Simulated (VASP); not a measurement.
# Mg2Ti (Fm-3m) in VASP: single point with PBE

Aim: the single point of Mg2Ti with PBE.

All numbers are computed with VASP 6.6.1; they aren't measurements. Logs are shortened: lines on timing, memory, paths and dates and some standing lists are left out, and cuts for length are marked.

## 1. The cell of the first run

Symmetry: Fm-3m, No. 225, cubic system. Conventional cell: a = 6.740 Å, b = 6.740 Å, c = 6.740 Å, α = 90.00°, β = 90.00°, γ = 90.00°. Mg (site symmetry -43m) has 4 Ti at 2.92 Å and 6 Mg at 3.37 Å within 3.8 Å. Ti (site symmetry m-3m) has 8 Mg at 2.92 Å within 3.8 Å.

## 2. Single point, PBE

File POSCAR:

```
Mg2Ti
1.0
    0.0000000000      3.3700921827      3.3700921827
    3.3700921827      0.0000000000      3.3700921827
    3.3700921827      3.3700921827      0.0000000000
Mg Ti
2 1
Direct
    0.7500000000      0.7500000000      0.7500000000
    0.2500000000      0.2500000000      0.2500000000
    0.0000000000      0.0000000000      0.0000000000
```

File INCAR.step1:

```
PREC     = Accurate       # precision mode
ENCUT    = 520            # plane-wave cutoff, eV
EDIFF    = 1E-6           # SCF threshold, eV
ISMEAR   = 0              # smearing method
SIGMA    = 0.1            # smearing width, eV
LREAL    = F              # projectors in reciprocal space
LASPH    = T              # aspherical terms in the spheres
NELM     = 100            # most SCF steps
ALGO     = Normal         # electronic algorithm
ISIF     = 2              # what is computed and relaxed
LWAVE    = F              # write WAVECAR
LCHARG   = T              # write CHGCAR
LMAXMIX  = 4              # l up to which the mixer works
GGA      = PE             # functional
NBANDS   = 15             # bands
```

File KPOINTS.step1:

```
regular mesh
0
Gamma
  12 12 12
```

File INCAR.step2:

```
PREC     = Accurate       # precision mode
ENCUT    = 520            # plane-wave cutoff, eV
EDIFF    = 1E-6           # SCF threshold, eV
ISMEAR   = -5             # smearing method
SIGMA    = 0.1            # smearing width, eV
LREAL    = F              # projectors in reciprocal space
LASPH    = T              # aspherical terms in the spheres
NELM     = 100            # most SCF steps
ALGO     = Normal         # electronic algorithm
ISIF     = 2              # what is computed and relaxed
LWAVE    = F              # write WAVECAR
LCHARG   = F              # write CHGCAR
LMAXMIX  = 4              # l up to which the mixer works
GGA      = PE             # functional
LORBIT   = 11             # projections on sites
NBANDS   = 15             # bands
NEDOS    = 1001           # points of the DOS
ICHARG   = 11             # starting density
```

File KPOINTS.step2:

```
regular mesh
0
Gamma
  18 18 18
```

Potentials or basis: VASP PAW PBE potentials, release 64 (Mg, Ti_sv).

On the command line:

```sh
> cat potpaw_PBE.64/Mg/POTCAR potpaw_PBE.64/Ti_sv/POTCAR > POTCAR
> cp INCAR.step1 INCAR
> cp KPOINTS.step1 KPOINTS
> mpirun -np 1 vasp_std > vasp.out
> cp INCAR.step2 INCAR
> cp KPOINTS.step2 KPOINTS
> mpirun -np 1 vasp_std > vasp.out
```

OUTCAR:

```text
PREC = Accurate
   ENCUT = 520
   EDIFF = 1E-6
   ISMEAR = -5
   LREAL = F
   LASPH = T
   NELM = 100
   ISIF = 2
   GGA = PE
   LORBIT = 11
   ICHARG = 11

 ion  position               nearest neighbor table
   1  0.750  0.750  0.750-   3 2.92   3 2.92   3 2.92   3 2.92   2 3.37   2 3.37   2 3.37   2 3.37
                             2 3.37   2 3.37
   2  0.250  0.250  0.250-   3 2.92   3 2.92   3 2.92   3 2.92   1 3.37   1 3.37   1 3.37   1 3.37
                             1 3.37   1 3.37
   3  0.000  0.000  0.000-   1 2.92   1 2.92   1 2.92   2 2.92   2 2.92   2 2.92   2 2.92   1 2.92

  LATTYP: Found a face centered cubic cell.
 ALAT       =     6.7401843654

  Lattice vectors:

 A1 = (   0.0000000000,   3.3700921827,   3.3700921827)
 A2 = (   3.3700921827,   0.0000000000,   3.3700921827)
 A3 = (   3.3700921827,   3.3700921827,   0.0000000000)

Analysis of symmetry for initial positions (statically):
=====================================================================
 Subroutine PRICEL returns:
 Original cell was already a primitive cell.

 Routine SETGRP: Setting up the symmetry group for a
 face centered cubic supercell.

 Subroutine GETGRP returns: Found 48 space group operations
 (whereof 48 operations were pure point group operations)
 out of a pool of 48 trial point group operations.

The static configuration has the point symmetry O_h .

Analysis of symmetry for dynamics (positions and initial velocities):
=====================================================================
 Subroutine PRICEL returns:
 Original cell was already a primitive cell.

 Routine SETGRP: Setting up the symmetry group for a
 face centered cubic supercell.

 Subroutine GETGRP returns: Found 48 space group operations
 (whereof 48 operations were pure point group operations)
 out of a pool of 48 trial point group operations.

The dynamic configuration has the point symmetry O_h .

 Subroutine INISYM returns: Found 48 space group operations
 (whereof 48 operations are pure point group operations),
 and found     1 'primitive' translations

----------------------------------------------------------------------------------------

                                     Primitive cell

  volume of cell :      76.5518

  direct lattice vectors                    reciprocal lattice vectors
     0.000000000  3.370092183  3.370092183    -0.148363894  0.148363894  0.148363894
     3.370092183  0.000000000  3.370092183     0.148363894 -0.148363894  0.148363894
     3.370092183  3.370092183  0.000000000     0.148363894  0.148363894 -0.148363894

  length of vectors
     4.766030071  4.766030071  4.766030071     0.256973803  0.256973803  0.256973803

  position of ions in fractional coordinates (direct lattice)
     0.750000000  0.750000000  0.750000000
     0.250000000  0.250000000  0.250000000
     0.000000000  0.000000000  0.000000000

  ion indices of the primitive-cell ions
   primitive index   ion index
                 1           1
                 2           2
                 3           3

----------------------------------------------------------------------------------------

 KPOINTS: regular mesh

Automatic generation of k-mesh.
 Grid dimensions read from file:
 generate k-points for:   18   18   18

 Generating k-lattice:

  Cartesian coordinates                     Fractional coordinates (reciprocal lattice)
    -0.008242439  0.008242439  0.008242439     0.055555556  0.000000000  0.000000000
     0.008242439 -0.008242439  0.008242439     0.000000000  0.055555556  0.000000000
     0.008242439  0.008242439 -0.008242439     0.000000000  0.000000000  0.055555556

  Length of vectors
     0.014276322  0.014276322  0.014276322

  Shift w.r.t. Gamma in fractional coordinates (k-lattice)
     0.000000000  0.000000000  0.000000000

 TETIRR: Found    806 inequivalent tetrahedra from    34992

 Subroutine IBZKPT returns following result:
 ===========================================

 Found    195 irreducible k-points:

 Following reciprocal coordinates:
            Coordinates               Weight
  0.000000  0.000000  0.000000      1.000000
  0.055556  0.000000  0.000000      8.000000
  0.111111  0.000000  0.000000      8.000000
  0.166667  0.000000  0.000000      8.000000
  0.222222  0.000000  0.000000      8.000000
  0.277778  0.000000  0.000000      8.000000
[... 16 lines left out ...]
 -0.277778  0.055556  0.000000     24.000000
 -0.222222  0.055556  0.000000     24.000000
 [... further k-points ...]
   k-points           NKPTS =    195   k-points in BZ     NKDIM =    195   number of bands    NBANDS=     15
   number of dos      NEDOS =   1001   number of ions     NIONS =      3
   total plane-waves  NPLWV =  46656
   dimension x,y,z NGX =    36 NGY =   36 NGZ =   36
   dimension x,y,z NGXF=    72 NGYF=   72 NGZF=   72
   ions per type =               2   1
   NGX,Y,Z   is equivalent  to a cutoff of  12.56, 12.56, 12.56 a.u.
   NGXF,Y,Z  is equivalent  to a cutoff of  25.11, 25.11, 25.11 a.u.
 SYSTEM =  unknown system
   PREC   = accura    normal or accurate (medium, high low for compatibility)
   ISTART =      0    job   : 0-new  1-cont  2-samecut
   ICHARG =     11    charge: 1-file 2-atom 10-const
   ISPIN  =      1    spin polarized calculation?
   LNONCOLLINEAR =      F non collinear calculations
   LSORBIT =      F    spin-orbit coupling
   LASPH  =      T    aspherical Exc in radial PAW
   ENCUT  =  520.0 eV  38.22 Ry    6.18 a.u.   8.86  8.86  8.86*2*pi/ulx,y,z
   NELM   =    100;   NELMIN=  2; NELMDL=  0     # of ELM steps
   EDIFF  = 0.1E-05   stopping-criterion for ELM
   LREAL  =      F    real-space projection
   EDIFFG = 0.1E-04   stopping-criterion for IOM
   NSW    =      0    number of steps for IOM
   IBRION =     -1    ionic relax: 0-MD 1-quasi-New 2-CG
   NFREE  =      0    steps in history (QN), initial steepest desc. (CG)
   ISIF   =      2    stress and relaxation
   ISYM   =      2    0-nonsym 1-usesym 2-fastsym
   POTIM  = 0.5000    time-step for ionic-motion
   TEBEG  =    0.0;   TEEND  =   0.0 temperature during run
   PSTRESS=    0.0 pullay stress
   NELECT =      16.0000    total number of electrons
   NUPDOWN=      -1.0000    fix difference up-down
   EMIN   =  10.00;   EMAX   =-10.00  energy-range for DOS
   EFERMI =   0.00;   METHOD = LEGACY
   ISMEAR =    -5;   SIGMA  =   0.10  broadening in eV -4-tet -1-fermi 0-gaus
   EFERMI_NEDOS =   21; number of points for ismear=-14 and -15
   IALGO  =     38    algorithm
   IMIX   =      4    mixing-type and parameters
     AMIX     =   0.40;   BMIX     =  1.00
     AMIX_MAG =   1.60;   BMIX_MAG =  1.00
  volume/ion in A,a.u.               =      25.52       172.20
  Fermi-wavevector in a.u.,A,eV,Ry     =   0.971545  1.835954 12.842542  0.943900
  Thomas-Fermi vector in A             =   2.101771
   LORBIT       =     11    0 simple, 1 ext, 2 COOP (PROOUT), +10 PAW based schemes
   GGA     = PE    functional components
   LHFCALC =     F    Hartree Fock is set to
   AEXX    =    0.0000 exact exchange contribution
   IVDW    =     0    specifies the selected vdW correction
   LEPSILON=     F    determine dielectric tensor
   LRPA    =     F    only Hartree local field effects (RPA)
 non-spin polarized calculation
 Fermi weights with tetrahedron method with Bloechl corrections
  energy-cutoff  :      520.00
  volume of cell :       76.55
 maximum number of plane-waves:      2085

 number of electron      16.0000006 magnetization

 Free energy of the ion-electron system (eV)
  ---------------------------------------------------
  ext. energy  EPLUGINS =         0.00000000
  ---------------------------------------------------
  free energy    TOTEN  =        -8.33294458 eV

  energy without entropy =       -8.33294458  energy(sigma->0) =       -8.33294458

 E-fermi :   2.5619     XC(G=0):  -8.5761

 val. band max:        2.5923604577   @ k =  -0.3333   0.2222   0.0000
 cond. band min:       2.5177626353   @ k =  -0.4444   0.2222   0.0000
 fundamental gap:     -0.0745978224
 Fermi energy:         2.5619356872

 k-point     1 :       0.0000    0.0000    0.0000
  band No.  band energies     occupation
      1     -54.5777      2.00000
      2     -30.8510      2.00000
      3     -30.8510      2.00000
      4     -30.8510      2.00000
      5      -3.1098      2.00000
      6       2.1227      2.00000
      7       2.1227      2.00000
      8       2.1227      2.00000
      9       3.1032      0.00000
     10       3.1032      0.00000
     11       6.7448      0.00000
     12       6.7448      0.00000
     13       6.7448      0.00000
     14       7.6587      0.00000
     15       8.2385      0.00000

 k-point     2 :       0.0556    0.0000    0.0000
  band No.  band energies     occupation
      1     -54.5777      2.00000
      2     -30.8510      2.00000
      3     -30.8510      2.00000
      4     -30.8510      2.00000
      5      -3.0781      2.00000
      6       2.0880      2.00000
      7       2.1329      2.00000
      8       2.1329      2.00000
      9       3.0966      0.00000
     10       3.0966      0.00000
     11       6.3942      0.00000
     12       6.6817      0.00000
     13       6.6817      0.00000
     14       7.6013      0.00000
     15       8.3253      0.00000
[... 365 lines left out ...]
      3     -30.8513      2.00000
      4     -30.8512      2.00000
      5      -2.2039      2.00000
      6       1.1174      2.00000
      7       2.2444      2.00000
      8       2.3352      2.00000
      9       3.0103      0.00000
     10       3.1665      0.00000
     11       3.6890      0.00000
     12       5.3312      0.00000
     13       5.8693      0.00000
     14       7.6833      0.00000
     15       8.1508      0.00000

 k-point    24 :      -0.2222    0.0556    0.0000
  band No.  band energies     occupation
      1     -54.5776      2.00000
      2     -30.8521      2.00000
      3     -30.8512      2.00000
      4     -30.8511      2.00000
      5      -2.4964      2.00000
      6       1.4639      2.00000
      7       2.2199      2.00000
      8       2.2991      2.00000
      9       2.9856      0.00000
     10       3.1267      0.00000
     11       4.1690      0.00000
     12       5.5482      0.00000
     13       6.1820      0.00000
     14       7.8004      0.00000
     15       8.2621      0.00000

 [... further k-points ...]
[... 5 lines left out ...]
  --------------------------------------------------------------------------------------
  -------------------------------------------------------------------------------------
  Total       -0.0856612     -0.0856612     -0.0856612      0.0000000      0.0000000     -0.0000000
  in kB       -1.7928308     -1.7928308     -1.7928308      0.0000000      0.0000000     -0.0000000
  external PRESSURE =      -1.7928308 kB  Pullay stress =       0.0000000 kB

 VOLUME and BASIS-vectors are now :
 -----------------------------------------------------------------------------
  energy-cutoff  :      520.00
  volume of cell :       76.55
      direct lattice vectors                 reciprocal lattice vectors
     0.000000000  3.370092183  3.370092183    -0.148363894  0.148363894  0.148363894
     3.370092183  0.000000000  3.370092183     0.148363894 -0.148363894  0.148363894
     3.370092183  3.370092183  0.000000000     0.148363894  0.148363894 -0.148363894

 POSITION                                       TOTAL-FORCE (eV/Angst)
 -----------------------------------------------------------------------------------
      5.05514      5.05514      5.05514         0.000000      0.000000      0.000000
      1.68505      1.68505      1.68505        -0.000000     -0.000000     -0.000000
      0.00000      0.00000      0.00000        -0.000000     -0.000000     -0.000000
 -----------------------------------------------------------------------------------
    total drift:                               -0.000000      0.000000      0.000000

  FREE ENERGIE OF THE ION-ELECTRON SYSTEM (eV)
  ---------------------------------------------------
  free  energy   TOTEN  =        -8.3329445826 eV

  energy  without entropy=       -8.3329445826  energy(sigma->0) =       -8.33294458

 total charge

# of ion       s       p       d       tot
------------------------------------------
    1        0.241   0.129   0.010   0.380
    2        0.241   0.129   0.010   0.380
    3        2.211   6.027   1.917  10.155
--------------------------------------------------
tot          2.693   6.285   1.937  10.915
```

Wall time 3.3 min (1 thread of Intel Xeon Platinum 8259CL at 2.50GHz (Skylake/Cascade Lake), shared host); peak memory 0.37 GiB.

Results:

| Quantity | Value |
| --- | --- |
| Valence electrons inside the program's atomic spheres | Mg 0.38; Ti 10.15 |

Caveat: tetrahedron occupations give inexact forces and stress in metals.
